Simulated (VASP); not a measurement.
**CdF2: F into a neighbouring F vacancy**

Wanted: the minimum-energy path in CdF2 for this move: F into a neighbouring F vacancy. The start is a cell from a database of measured crystal structures.

Calculated with VASP 6.6.1; PBEsol; plane waves and PAW (Cd, F).

Most raw output is cut from this account.

### Step 1. The host crystal

It takes space group Fm-3m (No. 225, cubic). The conventional cell has a = 5.388 Å, b = 5.388 Å, c = 5.388 Å, α = 90.00°, β = 90.00°, γ = 90.00°. Nearest to Cd lie 8 F at 2.33 Å. Nearest to F lie 4 Cd at 2.33 Å. Farther neighbours and most contacts between anions are not listed.

As a file:

```cif
data_structure
_symmetry_space_group_name_H-M 'Fm-3m'
_symmetry_Int_Tables_number 225
_cell_length_a 5.3880
_cell_length_b 5.3880
_cell_length_c 5.3880
_cell_angle_alpha 90.000
_cell_angle_beta 90.000
_cell_angle_gamma 90.000
_cell_volume 156.42
loop_
_atom_site_label
_atom_site_type_symbol
_atom_site_symmetry_multiplicity
_atom_site_Wyckoff_symbol
_atom_site_fract_x
_atom_site_fract_y
_atom_site_fract_z
_atom_site_occupancy
Cd1 Cd 4 a 0.00000 0.00000 0.00000 1
F1 F 8 c 0.25000 0.25000 0.75000 1
```

### Step 2. Relax the host

The later steps need the crystal at this functional's own lattice; a raised cutoff keeps the stress reliable while the cell changes.

Input file INCAR:

```
SYSTEM = CdF2
PREC = Accurate
ENCUT = 520
EDIFF = 1E-06
NELM = 120
ISMEAR = 0
SIGMA = 0.1
LREAL = .FALSE.
ALGO = Normal
GGA = PS
NBANDS = 19
LORBIT = 11
LWAVE = .FALSE.
LCHARG = .FALSE.
KPAR = 6
IBRION = 2
NSW = 40
ISIF = 3
EDIFFG = -0.02
POTIM = 0.4
```

Input file POSCAR:

```
CdF2
1.0
    0.0000000000      2.6940000000      2.6940000000
    2.6940000000      0.0000000000      2.6940000000
    2.6940000000      2.6940000000      0.0000000000
Cd F
1 2
Direct
    0.0000000000      0.0000000000      0.0000000000
    0.7500000000      0.7500000000      0.7500000000
    0.2500000000      0.2500000000      0.2500000000
```

Input file KPOINTS:

```
Automatic mesh
0
Gamma
6 6 6
0 0 0
```

Potentials, in the order of the species: Cd and F (PBE family, release 64).

On the command line:

```
$ mpirun -np 6 vasp_std
```

Run time: 17 s. Hardware: 6 MPI ranks of AMD EPYC 7R13 (Zen 3), shared host; peak memory 0.79 GiB; 82 s of CPU time.

The gap is read on the k-mesh alone, so it is an upper bound where the band edges lie off the mesh. The PAW data sets were made with PBE, which is usual practice but a small mismatch for other functionals. The run keeps the 48 symmetry operations of its start, so it cannot find a distortion of lower symmetry.

Relaxation path:

```tsv
step	energy less that of the first step (eV)	largest force (eV/Å)	pressure (GPa)	volume (Å³)
1	0.0000	0.0000	0.54	39.10
2	-0.0003	0.0000	-0.07	39.30
```

```tsv
conventional cell, symmetrised	before	after	change
a (Å)	5.388	5.397	+0.2 %
b (Å)	5.388	5.397	+0.2 %
c (Å)	5.388	5.397	+0.2 %
volume (Å³/atom)	13.03	13.10	+0.5 %
```

Final coordinates:

```
Cd F
1.0
     0.00000    2.69853    2.69853
     2.69853    0.00000    2.69853
     2.69853    2.69853    0.00000
Cd F
1 2
Direct
  0.00000 0.00000 0.00000
  0.75000 0.75000 0.75000
  0.25000 0.25000 0.25000
```

This step gave:

```
electronic cycles              : 21
electrons                      : 26
free energy (TOTEN)            : -11.59 eV
Fermi energy                   : -0.9653 eV
metallic                       : no
gap on the k-mesh              : 2.906 eV
least direct gap on the k-mesh : 3.383 eV
```

The run ended after 2 ionic steps, 0.000 eV below its first step, once forces and stress met EDIFFG = -0.02.

### Step 3. Relax the start

System of this step: Cd12F23. The cell holds 35 atoms: 12 Cd and 23 F. Cell: a = 7.633 Å, b = 7.633 Å, c = 11.449 Å, α = 60.0°, β = 60.0°, γ = 60.0°. It derives from CdF2. Nearest the centre at fractional (0.250, 0.250, 0.333): F25 at 1.34 Å, Cd5 at 1.90 Å, Cd8 at 1.93 Å, F18 at 3.01 Å, F28 at 3.01 Å, F15 at 3.02 Å, F31 at 3.02 Å, F30 at 3.02 Å. The cell carries charge +1.

A path needs two true minima; the start is relaxed with symmetry off.

This cell carries charge +1, set by NELECT and balanced by a uniform background.

Input file INCAR:

```
SYSTEM = Cd12F23
PREC = Normal
ENCUT = 400
EDIFF = 1E-05
NELM = 120
ISMEAR = 0
SIGMA = 0.05
LREAL = Auto
ALGO = Fast
GGA = PS
NELECT = 304
LORBIT = 11
LWAVE = .FALSE.
LCHARG = .FALSE.
NCORE = 6
IBRION = 2
NSW = 60
ISIF = 2
EDIFFG = -0.05
POTIM = 0.4
MAXMIX = 40
ISYM = 0
```

Input file POSCAR:

```
Cd12F23
1.0
    0.0000000000      5.3970555238      5.3970555238
    5.3970555238      0.0000000000      5.3970555238
    8.0955832857      8.0955832857      0.0000000000
Cd F
12 23
Direct
    0.0014942797     -0.0002697709      0.0010336071
    0.0049191409     -0.0032649998      0.3322905722
    0.0027471345     -0.0013961297      0.6662708860
    0.0005206593      0.5015053083     -0.0002768896
    0.0001693976      0.4980440011      0.3328179353
   -0.0015778620      0.5004940979      0.6678167075
    0.5009873132     -0.0009571405     -0.0012935978
    0.5047736975     -0.0010430547      0.3333478308
    0.5011995006     -0.0018471578      0.6612002247
    0.5015807793      0.4992245559     -0.0005260515
    0.4933158655      0.5052848345      0.3350421947
    0.4986418423      0.5038152878      0.6691697738
    0.3732090159      0.3774115623      0.5804557812
    0.3712579729      0.3762101774      0.9161291992
    0.3732009118      0.8764349268      0.2488653994
    0.3739509308      0.8741728918      0.5841206279
    0.3761455639      0.8750434115      0.9181045702
    0.8769426194      0.3711991821      0.2505124548
    0.8730795439      0.3803092195      0.5819658049
    0.8721418028      0.3766949723      0.9154871187
    0.8735853415      0.8727749401      0.2516170320
    0.8765567895      0.8717135650      0.5827885438
    0.8729159498      0.8709740987      0.9199324135
    0.1262464797      0.1226509678      0.0855278162
    0.1283657333      0.1225734697      0.4162812500
    0.1199548100      0.1245539800      0.7525106105
    0.1258143448      0.6270587915      0.0816890259
    0.1194050137      0.6261660414      0.4163676724
    0.1234356889      0.6241917457      0.7527222219
    0.6266954183      0.1250403590      0.0833038363
    0.6236759727      0.1259726197      0.4181829949
    0.6232652329      0.1183937216      0.7537647059
    0.6226770787      0.6220409710      0.0849634737
    0.6247745996      0.6284213830      0.4152079550
    0.6287309028      0.6257857957      0.7491658631
```

Input file KPOINTS:

```
Automatic mesh
0
Gamma
2 2 1
0 0 0
```

On the command line:

```
$ mpirun -np 6 vasp_std
```

Wall time 20 min (6 MPI ranks); peak memory 0.86 GiB.

The steps of the relaxation:

```tsv
step	energy less that of the first step (eV)	largest force (eV/Å)
1	0.0000	1.1424
2	-0.4120	0.7816
3	-0.6586	0.4704
4	-0.7858	0.3018
5	-0.8807	0.3393
6	-0.9277	0.2365
7	-0.9410	0.2303
8	-0.9653	0.1583
9	-0.9713	0.1567
10	-0.9829	0.0922
11	-0.9838	0.0999
12	-0.9881	0.0532
13	-0.9883	0.0507
14	-0.9898	0.0286
```

The atoms that moved most (Å):

```tsv
atom	dx	dy	dz	length
F27	-0.013	0.253	-0.011	0.254
F30	0.245	-0.022	-0.004	0.246
F28	-0.229	0.047	0.018	0.234
F25	0.013	-0.020	0.233	0.234
F31	-0.003	-0.229	-0.005	0.229
F33	-0.006	-0.009	-0.219	0.220
F23	0.129	0.117	-0.107	0.204
F22	-0.078	-0.103	0.119	0.176
```

Final coordinates:

```xyz
35
Lattice="0.0000 5.3971 5.3971 5.3971 0.0000 5.3971 8.0956 8.0956 0.0000" Properties=species:S:1:pos:R:3 pbc="T T T"
Cd    0.0146    0.0141   -0.0069
Cd    2.6646    2.6641    0.0395
Cd    5.3927    5.3919    0.0159
Cd    2.7045    0.0046    2.6731
Cd    5.4567    2.6524    2.6401
Cd    8.0631    5.3928    2.7138
Cd    0.0037    2.7046    2.6712
Cd    2.6531    5.4570    2.6391
Cd    5.3939    8.0632    2.7141
Cd    2.6056    2.6058    5.4960
Cd    5.4554    5.4561    5.4440
Cd    8.1182    8.1174    5.3597
F     6.7809    6.7802    4.0244
F     9.4150    9.4168    4.0408
F     6.7378    4.0537    6.7474
F     9.4532    6.7534    6.7242
F    12.1441    9.4201    6.7643
F     4.0540    6.7381    6.7474
F     6.7547    9.4525    6.7239
F     9.4207   12.1440    6.7666
F     6.7451    6.7453    9.4370
F     9.3449    9.3460    9.5547
F    12.2766   12.2758    9.3045
F     1.3517    1.3510    1.3487
F     4.0444    4.0432    1.5869
F     6.7441    6.7454    1.2856
F     4.0326    1.5935    4.0521
F     6.5215    4.0624    4.0419
F     9.5120    6.6891    4.0366
F     1.5941    4.0349    4.0533
F     4.0622    6.5227    4.0414
F     6.6886    9.5113    4.0350
F     4.0394    4.0392    6.4985
F     6.7842    6.7838    6.7019
F     9.4106    9.4089    6.8403
```

A gap read on the k-mesh alone can miss the band edges.

This step gave:

```yaml
electronic_cycles: 106
electrons: 304
free_energy_toten: -135.4969 eV
fermi_energy: -1.382 eV
gap_on_the_k_mesh: 2.768 eV
least_direct_gap_on_the_k_mesh: 2.812 eV
```

The run ended after 14 ionic steps, 0.990 eV below its first step, once the forces on the free atoms met EDIFFG = -0.05.

### Step 4. Relax the end

The end state is relaxed in the same way, so that both ends share their errors.

This cell carries charge +1, set by NELECT and balanced by a uniform background.

INCAR is that of step 3.

Input file POSCAR:

```
Cd12F23
1.0
    0.0000000000      5.3970555238      5.3970555238
    5.3970555238      0.0000000000      5.3970555238
    8.0955832857      8.0955832857      0.0000000000
Cd F
12 23
Direct
   -0.0051379300     -0.0004737174      0.0012618326
   -0.0047308041      0.0021791723      0.3362122573
    0.0009569548      0.0022008495      0.6655558184
   -0.0013614059      0.4987133704      0.0009415720
   -0.0015518562      0.5040194589      0.3318137540
   -0.0102182621      0.5010790964      0.6697121307
    0.5017233364     -0.0054324879      0.0051456470
    0.5018509039     -0.0049663863      0.3335544351
    0.5012783083      0.0006931447      0.6649544429
    0.5009387562      0.4984070602      0.0000606673
    0.4992115056      0.4972665753      0.3330688710
    0.4958805768      0.5000694580      0.6666364566
    0.3721020345      0.3776982194      0.5851339196
    0.3728489590      0.3763041520      0.9170609740
    0.3725875186      0.8731164473      0.2523060245
    0.3704051677      0.8756812948      0.5849378954
    0.3789599926      0.8770703336      0.9130618361
    0.8735136107      0.3685642016      0.2513863910
    0.8762311714      0.3728918196      0.5847349158
    0.8778923507      0.3747022187      0.9153103770
    0.8778126147      0.8729625023      0.2529978865
    0.8757299024      0.8740014380      0.5825355023
    0.8750652221      0.8755794477      0.9165490021
    0.1285681303      0.1193020444      0.0830041639
    0.3807961899      0.3740854572      0.2477114267
    0.1226578171      0.1238876315      0.7519595966
    0.1191994234      0.6265786646      0.0893750482
    0.1237250197      0.6205135753      0.4177315343
    0.1261090652      0.6284351556      0.7481264948
    0.6182708910      0.1318836473      0.0811212217
    0.6303644276      0.1202585264      0.4158317233
    0.6253981802      0.1313774782      0.7471031741
    0.6199749835      0.6314065665      0.0840528456
    0.6238588139      0.6214510844      0.4173692283
    0.6191960782      0.6297067168      0.7514749398
```

KPOINTS is that of step 3.

On the command line:

```
$ mpirun -np 6 vasp_std
```

Wall time 13 min (6 MPI ranks); peak memory 0.87 GiB; 73 min of CPU time.

The steps of the relaxation:

```tsv
step	energy less that of the first step (eV)	largest force (eV/Å)
1	0.0000	1.2799
2	-0.4380	0.8065
3	-0.6781	0.5136
4	-0.8149	0.3441
5	-0.9389	0.4155
6	-0.9952	0.2674
7	-1.0088	0.2412
8	-1.0344	0.1632
9	-1.0401	0.1700
10	-1.0518	0.1014
11	-1.0539	0.1187
12	-1.0581	0.0530
13	-1.0581	0.0516
14	-1.0599	0.0326
```

The atoms that moved most (Å):

```tsv
atom	dx	dy	dz	length
F25	0.029	-0.010	-0.268	0.270
F35	-0.166	-0.115	0.134	0.243
F19	-0.242	-0.007	-0.010	0.242
F22	0.022	0.008	0.235	0.236
F16	-0.002	-0.235	0.004	0.235
F18	0.010	0.219	0.042	0.223
F15	0.219	-0.021	0.021	0.221
F33	0.066	0.118	-0.125	0.184
```

Final coordinates:

```
Cd F
1.0
     0.00000    5.39706    5.39706
     5.39706    0.00000    5.39706
     8.09558    8.09558    0.00000
Cd F
12 23
Cartesian
  -0.0186 -0.0236 0.0304
  2.6425 2.6377 -0.0553
  5.4924 5.4858 -0.1079
  2.7066 0.0305 2.6740
  5.4448 2.6390 2.7508
  8.0964 5.3919 2.7135
  0.0363 2.7012 2.6743
  2.6415 5.4426 2.7510
  5.3953 8.0920 2.7164
  2.7089 2.7039 5.3720
  5.4362 5.4289 5.3492
  8.0861 8.0799 5.3928
  6.7457 6.7410 4.0386
  9.4523 9.4460 4.1009
  6.9741 4.0324 6.7440
  9.4594 6.4993 6.7297
  12.0790 9.5003 6.7498
  4.0341 6.9682 6.7451
  6.5046 9.4563 6.7316
  9.5064 12.0768 6.7483
  6.7113 6.7079 9.4807
  9.4546 9.4499 9.6783
  12.1798 12.1750 9.3439
  1.3170 1.3125 1.3642
  4.0536 4.0506 3.8063
  6.7773 6.7728 1.3461
  4.0444 1.3393 4.0616
  6.7577 4.0404 4.0373
  9.4465 6.7680 4.0170
  1.3433 4.0382 4.0607
  4.0454 6.7533 4.0392
  6.7750 9.4425 4.0196
  4.1545 4.1448 6.6290
  6.7500 6.7466 6.7458
  9.3160 9.3104 6.8747
```

This step gave:

- free energy (TOTEN): -135.4959 eV
- Fermi energy: -1.381 eV
- gap on the k-mesh: 2.769 eV
- least direct gap on the k-mesh: 2.813 eV

The run ended after 14 ionic steps, 1.060 eV below its first step, once the forces on the free atoms met EDIFFG = -0.05.

[end of part 1 of 2]

[Lines on the potential files, build, host, timing and source positions are cut from VASP's logs without a mark.]

[Logs are printed without paths, hosts, clocks, repeated set-up lines and the standing remarks that a program may print on its own settings, such as how far it seeks lower states.]

[Hosts, paths, dates, database ids (printed as entryN), source tags and the programs' standing remarks are cut or masked in the printed files.]

[Runs that stopped without an error message from VASP are left out.]
